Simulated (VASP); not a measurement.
# TiRh3 (Pm-3m) in VASP: electric field gradients with r2SCAN

Aim: the electric field gradients of TiRh3 with r2SCAN.

Everything below comes from runs of VASP 6.6.1. Logs are shortened: lines on timing, memory, paths and dates and some standing lists are left out, and cuts for length are marked.

## (1) The cell of the first run

The structure is cubic, space group Pm-3m (No. 221). Conventional cell: a = 3.826 Å, b = 3.826 Å, c = 3.826 Å, α = 90.00°, β = 90.00°, γ = 90.00°. Ti (site symmetry m-3m) has 12 Rh at 2.71 Å within 3.6 Å. Within 3.6 Å of Rh (site symmetry 4/mmm) lie 4 Ti at 2.71 Å and 8 Rh at 2.71 Å.

## (2) Electric field gradients, r2SCAN

Input file POSCAR:

```
TiRh3
1.0
    3.8259703100      0.0000000000      0.0000000000
    0.0000000000      3.8259703100      0.0000000000
    0.0000000000      0.0000000000      3.8259703100
Ti Rh
1 3
Direct
    0.0000000000      0.0000000000      0.0000000000
    0.5000000000      0.5000000000      0.0000000000
    0.5000000000      0.0000000000      0.5000000000
    0.0000000000      0.5000000000      0.5000000000
```

Input file INCAR.step1:

```
SYSTEM = TiRh3
ALGO = Normal
EDIFF = 1E-4
ENCUT = 520
GGA = PE
ISMEAR = -1
LASPH = .True.
LCHARG = .False.
LREAL = .False.
LWAVE = .True.
NBANDS = 36
NELM = 100
PREC = Accurate
SIGMA = 0.05
```

Input file INCAR.step2:

```
SYSTEM = TiRh3
ALGO = Normal
EDIFF = 1E-8
ENCUT = 520
ISIF = 2
ISMEAR = -1
ISTART = 1
LASPH = .True.
LCHARG = .False.
LEFG = .True.
LMIXTAU = .True.
LREAL = .False.
LWAVE = .False.
METAGGA = R2SCAN
NBANDS = 36
NELM = 100
PREC = Accurate
SIGMA = 0.05
```

Input file KPOINTS:

```
k-points
0
Gamma
  10 10 10
  0 0 0
```

Potentials or basis: VASP PAW PBE potentials, release 64 (Ti_sv, Rh_pv).

On the command line:

```sh
$ cat potpaw_PBE.64/Ti_sv/POTCAR potpaw_PBE.64/Rh_pv/POTCAR > POTCAR
$ cp INCAR.step1 INCAR
$ mpirun -np 1 vasp_std > vasp.out
$ cp INCAR.step2 INCAR
$ mpirun -np 1 vasp_std > vasp.out
```

OUTCAR:

```text
SYSTEM = TiRh3
   EDIFF = 1E-8
   ENCUT = 520
   ISIF = 2
   ISMEAR = -1
   ISTART = 1
   LASPH = .True.
   LREAL = .False.
   METAGGA = R2SCAN
   NELM = 100
   PREC = Accurate

 ion  position               nearest neighbor table
   1  0.000  0.000  0.000-   2 2.71   3 2.71   4 2.71   3 2.71   4 2.71   2 2.71   4 2.71   4 2.71
                             2 2.71   3 2.71   3 2.71   2 2.71
   2  0.500  0.500  0.000-   1 2.71   3 2.71   4 2.71   3 2.71   4 2.71   1 2.71   3 2.71   3 2.71
                             1 2.71   4 2.71   4 2.71   1 2.71
   3  0.500  0.000  0.500-   1 2.71   2 2.71   4 2.71   1 2.71   2 2.71   2 2.71   4 2.71   2 2.71
                             1 2.71   4 2.71   1 2.71   4 2.71
   4  0.000  0.500  0.500-   1 2.71   2 2.71   3 2.71   1 2.71   2 2.71   1 2.71   3 2.71   1 2.71
                             2 2.71   3 2.71   2 2.71   3 2.71

  LATTYP: Found a simple cubic cell.
 ALAT       =     3.8259703100

  Lattice vectors:

 A1 = (   3.8259703100,   0.0000000000,   0.0000000000)
 A2 = (   0.0000000000,   3.8259703100,   0.0000000000)
 A3 = (   0.0000000000,   0.0000000000,   3.8259703100)

Analysis of symmetry for initial positions (statically):
=====================================================================
 Subroutine PRICEL returns:
 Original cell was already a primitive cell.

 Routine SETGRP: Setting up the symmetry group for a
 simple cubic supercell.

 Subroutine GETGRP returns: Found 48 space group operations
 (whereof 48 operations were pure point group operations)
 out of a pool of 48 trial point group operations.

The static configuration has the point symmetry O_h .

Analysis of symmetry for dynamics (positions and initial velocities):
=====================================================================
 Subroutine PRICEL returns:
 Original cell was already a primitive cell.

 Routine SETGRP: Setting up the symmetry group for a
 simple cubic supercell.

 Subroutine GETGRP returns: Found 48 space group operations
 (whereof 48 operations were pure point group operations)
 out of a pool of 48 trial point group operations.

The dynamic configuration has the point symmetry O_h .

 Subroutine INISYM returns: Found 48 space group operations
 (whereof 48 operations are pure point group operations),
 and found     1 'primitive' translations

----------------------------------------------------------------------------------------

                                     Primitive cell

  volume of cell :      56.0047

  direct lattice vectors                    reciprocal lattice vectors
     3.825970310  0.000000000  0.000000000     0.261371605  0.000000000  0.000000000
     0.000000000  3.825970310  0.000000000     0.000000000  0.261371605  0.000000000
     0.000000000  0.000000000  3.825970310     0.000000000  0.000000000  0.261371605

  length of vectors
     3.825970310  3.825970310  3.825970310     0.261371605  0.261371605  0.261371605

  position of ions in fractional coordinates (direct lattice)
     0.000000000  0.000000000  0.000000000
     0.500000000  0.500000000  0.000000000
     0.500000000  0.000000000  0.500000000
     0.000000000  0.500000000  0.500000000

  ion indices of the primitive-cell ions
   primitive index   ion index
                 1           1
                 2           2
                 3           3
                 4           4

----------------------------------------------------------------------------------------

 KPOINTS: k-points

Automatic generation of k-mesh.
 Grid dimensions read from file:
 generate k-points for:   10   10   10

 Generating k-lattice:

  Cartesian coordinates                     Fractional coordinates (reciprocal lattice)
     0.026137160  0.000000000  0.000000000     0.100000000  0.000000000  0.000000000
     0.000000000  0.026137160  0.000000000     0.000000000  0.100000000  0.000000000
     0.000000000  0.000000000  0.026137160     0.000000000  0.000000000  0.100000000

  Length of vectors
     0.026137160  0.026137160  0.026137160

  Shift w.r.t. Gamma in fractional coordinates (k-lattice)
[... 37 lines left out ...]
   dimension x,y,z NGX =    28 NGY =   28 NGZ =   28
   dimension x,y,z NGXF=    56 NGYF=   56 NGZF=   56
   ions per type =               1   3
   NGX,Y,Z   is equivalent  to a cutoff of  12.17, 12.17, 12.17 a.u.
   NGXF,Y,Z  is equivalent  to a cutoff of  24.33, 24.33, 24.33 a.u.
 SYSTEM =  TiRh3
   PREC   = accura    normal or accurate (medium, high low for compatibility)
   ISTART =      1    job   : 0-new  1-cont  2-samecut
   ICHARG =      0    charge: 1-file 2-atom 10-const
   ISPIN  =      1    spin polarized calculation?
   LNONCOLLINEAR =      F non collinear calculations
   LSORBIT =      F    spin-orbit coupling
   LASPH  =      T    aspherical Exc in radial PAW
   ENCUT  =  520.0 eV  38.22 Ry    6.18 a.u.   7.11  7.11  7.11*2*pi/ulx,y,z
   NELM   =    100;   NELMIN=  2; NELMDL=  0     # of ELM steps
   EDIFF  = 0.1E-07   stopping-criterion for ELM
   LREAL  =      F    real-space projection
   EDIFFG = 0.1E-06   stopping-criterion for IOM
   NSW    =      0    number of steps for IOM
   IBRION =     -1    ionic relax: 0-MD 1-quasi-New 2-CG
   NFREE  =      0    steps in history (QN), initial steepest desc. (CG)
   ISIF   =      2    stress and relaxation
   ISYM   =      2    0-nonsym 1-usesym 2-fastsym
   POTIM  = 0.5000    time-step for ionic-motion
   TEBEG  =    0.0;   TEEND  =   0.0 temperature during run
   PSTRESS=    0.0 pullay stress
   NELECT =      57.0000    total number of electrons
   NUPDOWN=      -1.0000    fix difference up-down
   EMIN   =  10.00;   EMAX   =-10.00  energy-range for DOS
   EFERMI =   0.00;   METHOD = LEGACY
   ISMEAR =    -1;   SIGMA  =   0.05  broadening in eV -4-tet -1-fermi 0-gaus
   EFERMI_NEDOS =   21; number of points for ismear=-14 and -15
   IALGO  =     38    algorithm
   IMIX   =      4    mixing-type and parameters
     AMIX     =   0.40;   BMIX     =  1.00
     AMIX_MAG =   1.60;   BMIX_MAG =  1.00
  volume/ion in A,a.u.               =      14.00        94.48
  Fermi-wavevector in a.u.,A,eV,Ry     =   1.646739  3.111886 36.895604  2.711750
  Thomas-Fermi vector in A             =   2.736316
   LORBIT       =      0    0 simple, 1 ext, 2 COOP (PROOUT), +10 PAW based schemes
   METAGGA = R2SCAN    functional components
   LHFCALC =     F    Hartree Fock is set to
   AEXX    =    0.0000 exact exchange contribution
   IVDW    =     0    specifies the selected vdW correction
   LEPSILON=     F    determine dielectric tensor
   LRPA    =     F    only Hartree local field effects (RPA)
 non-spin polarized calculation
  energy-cutoff  :      520.00
  volume of cell :       56.00
 maximum number of plane-waves:      1522
   NGX = 15   NGY = 15   NGZ = 15

 number of electron      57.0000049 magnetization

 Free energy of the ion-electron system (eV)
  ---------------------------------------------------
  ext. energy  EPLUGINS =         0.00000000
  ---------------------------------------------------
  free energy    TOTEN  =       -88.07855532 eV

  energy without entropy =      -88.05109881  energy(sigma->0) =      -88.06482707

 E-fermi :  11.0803     XC(G=0): -14.7238

 val. band max:       11.0784669697   @ k =   0.2000   0.0000   0.0000
 cond. band min:      11.0839989906   @ k =   0.4000   0.3000   0.0000
 fundamental gap:      0.0055320209
 Fermi energy:        11.0803129138

 k-point     1 :       0.0000    0.0000    0.0000
  band No.  band energies     occupation
      1     -48.3309      2.00000
      2     -36.8834      2.00000
      3     -36.8834      2.00000
      4     -36.8834      2.00000
      5     -36.5795      2.00000
      6     -36.5795      2.00000
[... 925 lines left out ...]
     35      14.1811      0.00000
     36      18.1809      0.00000

 [... further k-points ...]
[... 5 lines left out ...]
  --------------------------------------------------------------------------------------
  -------------------------------------------------------------------------------------
  Total        0.0139774      0.0139774      0.0139774      0.0000000     -0.0000000      0.0000000
  in kB        0.3998630      0.3998630      0.3998630      0.0000000     -0.0000000      0.0000000
  external PRESSURE =       0.3998630 kB  Pullay stress =       0.0000000 kB

 VOLUME and BASIS-vectors are now :
 -----------------------------------------------------------------------------
  energy-cutoff  :      520.00
  volume of cell :       56.00
      direct lattice vectors                 reciprocal lattice vectors
     3.825970310  0.000000000  0.000000000     0.261371605  0.000000000  0.000000000
     0.000000000  3.825970310  0.000000000     0.000000000  0.261371605  0.000000000
     0.000000000  0.000000000  3.825970310     0.000000000  0.000000000  0.261371605

 POSITION                                       TOTAL-FORCE (eV/Angst)
 -----------------------------------------------------------------------------------
      0.00000      0.00000      0.00000         0.000000      0.000000      0.000000
      1.91299      1.91299      0.00000         0.000000      0.000000      0.000000
      1.91299      0.00000      1.91299         0.000000      0.000000      0.000000
      0.00000      1.91299      1.91299         0.000000      0.000000      0.000000
 -----------------------------------------------------------------------------------
    total drift:                                0.000000      0.000000      0.000000

  FREE ENERGIE OF THE ION-ELECTRON SYSTEM (eV)
  ---------------------------------------------------
  free  energy   TOTEN  =       -88.0785553216 eV

  energy  without entropy=      -88.0510988124  energy(sigma->0) =      -88.06482707

 Electric field gradients (V/A^2)
---------------------------------------------------------------------
 ion       V_xx      V_yy      V_zz      V_xy      V_xz      V_yz
---------------------------------------------------------------------
   1      -0.000    -0.000    -0.000     0.000    -0.000     0.000
   2      18.294    18.294   -36.588     0.000     0.000    -0.000
   3      18.294   -36.588    18.294     0.000     0.000    -0.000
   4     -36.588    18.294    18.294    -0.000    -0.000    -0.000
---------------------------------------------------------------------

 Electric field gradients after diagonalization (V/A^2)
 (convention: |V_zz| > |V_xx| > |V_yy|)
----------------------------------------------------------------------
 ion       V_xx      V_yy      V_zz     asymmetry (V_yy - V_xx)/ V_zz
----------------------------------------------------------------------
   1      -0.000    -0.000    -0.000      -0.121
   2      18.294    18.294   -36.588       0.000
   3      18.294    18.294   -36.588       0.000
   4      18.294    18.294   -36.588       0.000
----------------------------------------------------------------------

           NMR quadrupolar parameters

 Cq : quadrupolar parameter    Cq=e*Q*V_zz/h
 eta: asymmetry parameters     (V_yy - V_xx)/ V_zz
 Q  : nuclear electric quadrupole moment in mb (millibarn)
----------------------------------------------------------------------
 ion       Cq(MHz)       eta       Q (mb)
----------------------------------------------------------------------
   1      -0.000      -0.121       1.000
   2      -0.088       0.000       1.000
   3      -0.088       0.000       1.000
   4      -0.088       0.000       1.000
----------------------------------------------------------------------
```

Wall time 11 min (1 thread of AMD EPYC 7R43 (Zen 3), shared host); peak memory 0.19 GiB.

Results:

- Free energy: -88.0786 eV
- Pressure: 0.0 GPa
- Band gap on the k mesh: zero (an odd number of electrons rules out a gap without spin polarisation)
- Largest electric field gradient by atom: Ti -0.0; Rh -36.6 V/Å²

Levels at points of the mesh, in eV from the Fermi level:
| k point | band 27 | band 28 | band 29 | band 30 | band 31 | band 32 |
| --- | --- | --- | --- | --- | --- | --- |
| (0.00, 0.00, 0.00) | 1.39 | 1.39 | 1.39 | 2.78 | 2.78 | 3.39 |
| (0.50, 0.00, 0.00) | -1.16 | -0.96 | 0.02 | 1.13 | 1.13 | 1.39 |
| (0.50, 0.50, 0.00) | -1.63 | -1.14 | -0.86 | -0.73 | 1.53 | 1.53 |
| (0.50, 0.50, 0.50) | 0.94 | 0.94 | 1.08 | 1.08 | 1.08 | 1.20 |

Electric field gradients, principal values (V/Å²):
```
atom   least  middle  greatest (by size)
1 Ti   0.000   0.000               0.000
2 Rh  18.294  18.294             -36.588
3 Rh  18.294  18.294             -36.588
4 Rh  18.294  18.294             -36.588
```

Caveat: without QUAD_EFG the Cq values of the log hold for a quadrupole moment of 1 mb, not for the nuclei; the PAW data sets were made with another functional, which shifts forces and pressure a little.
